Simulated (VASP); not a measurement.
# Hf7ZnHO16 (a cell with a defect) in VASP: further runs, part 2 of 2

VASP 6.6.1. The steps go on from the part before.

**4. Single point, PBE, collinear spin**

The input, INCAR:

```
PREC     = Accurate       # precision mode
ENCUT    = 520            # plane-wave cutoff, eV
EDIFF    = 1E-6           # SCF threshold, eV
ISMEAR   = 0              # smearing method
SIGMA    = 0.01           # smearing width, eV
LREAL    = F              # projectors in reciprocal space
LASPH    = T              # aspherical terms in the spheres
NELM     = 200            # most SCF steps
ALGO     = Normal         # electronic algorithm
ISIF     = 2              # what is computed and relaxed
LWAVE    = F              # write WAVECAR
LCHARG   = F              # write CHGCAR
ISPIN    = 2              # spin polarisation
MAGMOM   = -0.01 0 0 0 0 0 0 0.03 0 0.01 0.01 0.03 0.04 0.01 0.02 0.01 0.05 0 0.04 0.19 0.11 0.23 0.21 0.09 0 # initial moments
LORBIT   = 11             # projections on sites
NUPDOWN  = 1.0            # fixed moment
LMAXMIX  = 4              # l up to which the mixer works
GGA      = PE             # functional
NBANDS   = 112            # bands
GGA_COMPAT= F
```

The input, KPOINTS:

```
Automatic mesh
0
Gamma
  1 1 1
  0.25 0.25 0.25
```

The input, POSCAR:

```
Hf7ZnHO16
1.0
   -0.8929106200      5.2124939800      5.2775973300
    4.2687115500      0.0000000000      5.2725637200
    5.1616221700      5.2124939800     -0.0050336100
Hf Zn O H
7 1 16 1
Direct
    0.4478412240      0.2676148202      0.0110732391
    0.9498702682      0.7750337007      0.5044991338
    0.0255849173      0.7746119761      0.9356262726
    0.5225736531      0.2777305218      0.4380561598
    0.0810587214      0.2190122975      0.4740387204
    0.5573053836      0.7417777463      0.9695528065
    0.9931228732      0.2259634991      0.0461078642
    0.4746888530      0.7207781054      0.5280653493
    0.1324760816      0.8493531991      0.5993027012
    0.6480690079      0.3418059111      0.0894731138
    0.1118189152      0.4177684932      0.1321696873
    0.6307827063      0.9289454385      0.6365141090
    0.3631185089      0.6607363237      0.8913468047
    0.8795003445      0.1611347182      0.3768458685
    0.4060087489      0.0881224240      0.3586712707
    0.9039055153      0.5819108908      0.8565149459
    0.3052108972      0.0315049219      0.0391130817
    0.8067360274      0.5263608039      0.5461252286
    0.0414487681      0.1314341823      0.7931090139
    0.5544983190      0.6154514457      0.2848276470
    0.2051358349      0.4676134974      0.4592493809
    0.7042874446      0.9700648973      0.9570112621
    0.4769038059      0.3607428613      0.6970730715
    0.9629226794      0.8726060201      0.1908987662
    0.7742475010      0.4465113046      0.6971995015
```

Potentials or basis: VASP PAW PBE potentials, release 64 (Hf_pv, Zn, O, H).

Run with:

```bash
$ cat potpaw_PBE.64/Hf_pv/POTCAR potpaw_PBE.64/Zn/POTCAR potpaw_PBE.64/O/POTCAR potpaw_PBE.64/H/POTCAR > POTCAR
$ mpirun -np 1 vasp_std > vasp.out
```

OUTCAR:

```text
PREC = Accurate
   ENCUT = 520
   EDIFF = 1E-6
   ISMEAR = 0
   LREAL = F
   LASPH = T
   NELM = 200
   ISIF = 2
   ISPIN = 2
   LORBIT = 11
   NUPDOWN = 1.0
   GGA = PE

 ion  position               nearest neighbor table
   1  0.448  0.268  0.011-  23 2.05  22 2.08  10 2.12  11 2.16  17 2.21  15 2.25  13 2.25   5 3.37
                             6 3.39   3 3.40   4 3.43   7 3.44   6 3.54
   2  0.950  0.775  0.504-  24 2.07   9 2.08  12 2.09  21 2.10  14 2.22  18 2.25  16 2.28   4 3.40
                             7 3.42   3 3.43   6 3.47   5 3.48   5 3.51
   3  0.026  0.775  0.936-  24 2.06  22 2.10  11 2.13   9 2.15  13 2.18  19 2.21  16 2.26   7 3.38
                             1 3.40   5 3.42   2 3.43   8 3.45   6 3.51   7 3.55
   4  0.523  0.278  0.438-  23 2.07  21 2.07  12 2.12  20 2.14  15 2.21  10 2.24  14 2.30   8 3.18
                             5 3.40   2 3.40   1 3.43   7 3.49   6 3.50
   5  0.081  0.219  0.474-  19 2.07  15 2.08   9 2.15  14 2.15  18 2.21  21 2.23  11 2.23   8 3.25
                             1 3.37   4 3.40   3 3.42   7 3.44   2 3.48   2 3.51
   6  0.557  0.742  0.970-  17 2.06  20 2.08  13 2.11  12 2.17  16 2.22  22 2.24  10 2.29   1 3.39
                             2 3.47   7 3.48   4 3.50   3 3.51   1 3.54
   7  0.993  0.226  0.046-  17 2.06  19 2.07  16 2.12  14 2.13  24 2.23  10 2.23  11 2.27   3 3.38
                             2 3.42   1 3.44   5 3.44   6 3.48   4 3.49   3 3.55
   8  0.475  0.721  0.528-  20 1.97  15 2.14   9 2.18  23 2.19  18 2.22  13 2.34   4 3.18   5 3.25
                             3 3.45
   9  0.132  0.849  0.599-   2 2.08   5 2.15   3 2.15   8 2.18
  10  0.648  0.342  0.089-   1 2.12   7 2.23   4 2.24   6 2.29
  11  0.112  0.418  0.132-   3 2.13   1 2.16   5 2.23   7 2.27
  12  0.631  0.929  0.637-   2 2.09   4 2.12   6 2.17
  13  0.363  0.661  0.891-   6 2.11   3 2.18   1 2.25   8 2.34
  14  0.880  0.161  0.377-   7 2.13   5 2.15   2 2.22   4 2.30
  15  0.406  0.088  0.359-   5 2.08   8 2.14   4 2.21   1 2.25
  16  0.904  0.582  0.857-   7 2.12   6 2.22   3 2.26   2 2.28
  17  0.305  0.032  0.039-   7 2.06   6 2.06   1 2.21
  18  0.807  0.526  0.546-  25 0.98   5 2.21   8 2.22   2 2.25
  19  0.041  0.131  0.793-   7 2.07   5 2.07   3 2.21
  20  0.554  0.615  0.285-   8 1.97   6 2.08   4 2.14
  21  0.205  0.468  0.459-   4 2.07   2 2.10   5 2.23
  22  0.704  0.970  0.957-   1 2.08   3 2.10   6 2.24
[... 455 lines left out ...]
      6     -26.8394      1.00000
[... 197 lines left out ...]
    100       8.3968      0.00000
    101       8.5099      0.00000
 [bands above 101 left out]

------------------------ aborting loop because EDIFF is reached ----------------------------------------

  FORCE on cell =-STRESS in cart. coord.  units (eV):
  Direction    XX          YY          ZZ          XY          YZ          ZX
  --------------------------------------------------------------------------------------
  -------------------------------------------------------------------------------------
  Total       -1.5873263     -4.4963920     -5.1461778     -0.4350413      1.8688314      0.6596899
  in kB       -8.9567494    -25.3716309    -29.0381539     -2.4547920     10.5451881      3.7224086
  external PRESSURE =     -21.1221781 kB  Pullay stress =       0.0000000 kB

 VOLUME and BASIS-vectors are now :
 -----------------------------------------------------------------------------
  energy-cutoff  :      520.00
  volume of cell :      283.94
      direct lattice vectors                 reciprocal lattice vectors
    -0.892910620  5.212493980  5.277597330    -0.096792351  0.095923372  0.078363895
     4.268711550  0.000000000  5.272563720     0.096977163 -0.095923372  0.111147536
     5.161622170  5.212493980 -0.005033610     0.096792351  0.095923372 -0.078363895

 POSITION                                       TOTAL-FORCE (eV/Angst)
 -----------------------------------------------------------------------------------
      0.79964      2.39209      3.77449        -0.107650      0.020727      0.081615
      5.06428      7.58089      9.09691        -0.105983     -0.028210      0.003307
      8.11310      5.01031      4.21451         0.127277     -0.021059      0.125787
      2.98002      5.00728      4.22008        -0.001429      0.043364      0.045167
      3.30933      2.89344      1.58017         0.112416      0.086592      0.052675
      7.67328      7.95874      6.84742         0.034525      0.062150      0.118756
[... 17 lines left out ...]
      3.85045      6.01429      9.68183         0.007754      0.090342      0.011290
      4.81337      7.66991      6.43692         0.047641      0.074504     -0.057411
 -----------------------------------------------------------------------------------
    total drift:                                0.002242      0.000580      0.000559

  FREE ENERGIE OF THE ION-ELECTRON SYSTEM (eV)
  ---------------------------------------------------
  free  energy   TOTEN  =      -230.2733431282 eV

  energy  without entropy=     -230.2733431282  energy(sigma->0) =     -230.27334313

 total charge

# of ion       s       p       d       tot
------------------------------------------
    1        0.311   6.606   1.463   8.380
    2        0.312   6.608   1.470   8.390
    3        0.308   6.598   1.428   8.335
    4        0.308   6.591   1.444   8.342
    5        0.310   6.597   1.448   8.355
    6        0.308   6.593   1.428   8.329
[... 17 lines left out ...]
   24        1.563   3.510   0.000   5.073
   25        0.618   0.127   0.000   0.745
--------------------------------------------------
tot         28.147 102.921  20.012 151.081

 magnetization (x)

# of ion       s       p       d       tot
------------------------------------------
    1       -0.001  -0.002  -0.013  -0.016
    2       -0.000  -0.001  -0.004  -0.005
    3       -0.001  -0.001  -0.008  -0.010
    4       -0.001  -0.002  -0.011  -0.013
    5       -0.000  -0.000  -0.002  -0.003
    6       -0.001  -0.001  -0.009  -0.011
[... 17 lines left out ...]
   24        0.001   0.067   0.000   0.069
   25        0.000   0.000   0.000   0.000
--------------------------------------------------
tot          0.006   0.848  -0.022   0.832
```

Wall time 11 min (1 thread of Intel Xeon 8259CL, shared host); peak memory 0.56 GiB.

Results:

| Property | Result |
| --- | --- |
| Free energy | -230.2733 eV |
| Pressure | -2.1 GPa |
| Largest force | 0.227 eV/Å |
| Net moment | 1.00 μB per cell |
| Site moments | Hf -0.02, -0.01, -0.00 (each value once); Zn +0.02; O +0.01, +0.00, +0.02, +0.04, +0.03, +0.17, +0.08, +0.18, +0.07 (each value once); H +0.00 μB |
| Valence electrons inside the program's atomic spheres | Hf 8.38, 8.39, 8.34, 8.36, 8.33 (each value once); Zn 10.61; O 5.10, 5.08, 5.05, 5.06, 5.09, 5.15, 5.03, 5.07, 5.04 (each value once); H 0.74 |

Forces on the atoms (eV/Å):
```
Hf  -0.108  0.021  0.082
Hf  -0.106 -0.028  0.003
Hf   0.127 -0.021  0.126
Hf  -0.001  0.043  0.045
Hf   0.112  0.087  0.053
Hf   0.035  0.062  0.119
Hf  -0.063 -0.007 -0.131
Zn   0.053  0.075  0.041
O    0.158 -0.102 -0.058
O   -0.009 -0.024 -0.035
O   -0.111  0.026  0.021
O   -0.039 -0.033 -0.026
O    0.061  0.098 -0.048
O   -0.021  0.005  0.098
O    0.109 -0.150 -0.012
O    0.089 -0.003  0.014
O   -0.008  0.065  0.075
O   -0.123  0.024  0.101
O   -0.051 -0.037 -0.035
O   -0.135 -0.157 -0.093
O   -0.048 -0.010 -0.063
O    0.022 -0.081 -0.075
O    0.000 -0.017 -0.156
O    0.008  0.090  0.011
H    0.048  0.075 -0.057
```

Stress tensor (GPa, compression positive):
```
-0.90 -0.25  0.37
-0.25 -2.54  1.05
 0.37  1.05 -2.90
```

Caveat: the k points lie up to 0.55 Å⁻¹ apart; the total moment is fixed, so each spin has its own Fermi level and the state may be an excited one.

**5. Single point, PBE, collinear spin**

The input, INCAR:

```
ALGO = Normal
EDIFF = 1E-6
ENCUT = 520
GGA = PE
GGA_COMPAT = False
ISIF = 2
ISMEAR = 0
ISPIN = 2
LASPH = True
LCHARG = False
LMAXMIX = 4
LORBIT = 11
LREAL = False
LWAVE = False
MAGMOM = -0.01 0 0 -0.01 0 0 0 0.06 0.02 0.03 0.01 0.17 0.13 0.03 0.02 0.01 0.14 0.01 0.09 0.33 0.17 0.26 0.54 0.11 0
NBANDS = 112
NELECT = 178.0
NELM = 200
NUPDOWN = 2.0
PREC = Accurate
SIGMA = 0.01
```

KPOINTS is that of step 4.

The input, POSCAR:

```
Hf7ZnHO16
1.0
   -0.8929106200      5.2124939800      5.2775973300
    4.2687115500      0.0000000000      5.2725637200
    5.1616221700      5.2124939800     -0.0050336100
Hf Zn O H
7 1 16 1
Direct
    0.4494914553      0.2615548405      0.0186944317
    0.9516040339      0.7758922126      0.5020924454
    0.0266029649      0.7738149246      0.9336004400
    0.5225133640      0.2766244265      0.4331166163
    0.0767972953      0.2220477774      0.4733346755
    0.5611778094      0.7390790287      0.9682782270
    0.9952312072      0.2253480546      0.0444858635
    0.4728244323      0.7256362835      0.5311011885
    0.1303065208      0.8528189019      0.5974725931
    0.6460001576      0.3455036860      0.0920084109
    0.1159191652      0.4171641264      0.1307604327
    0.6283541377      0.9356448798      0.6411310221
    0.3753673345      0.6538435962      0.8713969369
    0.8758272950      0.1652342039      0.3754460554
    0.4052809635      0.0878280656      0.3603839593
    0.9028828942      0.5824347346      0.8573998612
    0.3080075793      0.0290628420      0.0360188079
    0.8021058992      0.5330173143      0.5470315774
    0.0383390892      0.1338453889      0.7920805918
    0.5402937464      0.6218923801      0.2926608945
    0.2044448774      0.4682440586      0.4607712861
    0.7046756367      0.9632428325      0.9644719511
    0.4829822660      0.3414856121      0.7027065569
    0.9696024787      0.8721965226      0.1879051313
    0.7724843965      0.4511333063      0.6981150435
```

Run with:

```bash
$ cat potpaw_PBE.64/Hf_pv/POTCAR potpaw_PBE.64/Zn/POTCAR potpaw_PBE.64/O/POTCAR potpaw_PBE.64/H/POTCAR > POTCAR
$ mpirun -np 1 vasp_std > vasp.out
```

Wall time 11 min (1 thread of Intel Xeon 8259CL, shared host); peak memory 0.57 GiB.

Results (log left out):

```
Free energy                                           : -232.8157 eV
Largest force                                         : 0.236 eV/Å
Net moment                                            : 2.00 μB per cell
Site moments                                          : Hf -0.03, -0.01, -0.00 (each value once); Zn +0.05; O +0.02, +0.01, +0.13, +0.11, +0.12, +0.07, +0.28, +0.14, +0.22, +0.46, +0.09 (each value once); H +0.00 μB
Valence electrons inside the program's atomic spheres : Hf 8.35, 8.34, 8.27, 8.29, 8.33 (each value once); Zn 10.60; O 5.09, 5.08, 5.05, 5.02, 5.06, 5.13, 5.07, 4.99, 5.03, 4.95 (each value once); H 0.74
```

Forces in eV/Å, atoms in the order of the input:
```
Hf  -0.068  0.003  0.138
Hf  -0.051  0.007  0.053
Hf   0.084 -0.024  0.167
Hf  -0.039  0.027  0.117
Hf   0.104  0.051 -0.017
Hf   0.059  0.091  0.111
Hf  -0.022 -0.039 -0.150
Zn   0.012  0.043  0.027
O    0.159 -0.105 -0.101
O   -0.006 -0.043 -0.116
O   -0.111  0.041 -0.020
O   -0.071 -0.024  0.015
O    0.071  0.153 -0.094
O   -0.051  0.015  0.129
O    0.116 -0.133  0.039
O    0.063 -0.007  0.027
O   -0.035  0.038  0.057
O   -0.136  0.003  0.110
O   -0.052 -0.011 -0.028
O   -0.119 -0.159 -0.126
O   -0.040 -0.017 -0.059
O    0.038 -0.032 -0.061
O    0.042  0.000 -0.144
O    0.019  0.060 -0.023
H    0.034  0.064 -0.051
```

Caveat: the k points lie up to 0.55 Å⁻¹ apart; the cell carries a net charge on a neutralising background, which shifts energy and pressure; the cell is charged against a uniform background, so pressure and absolute levels hang on convention; the total moment is fixed, so each spin has its own Fermi level and the state may be an excited one.
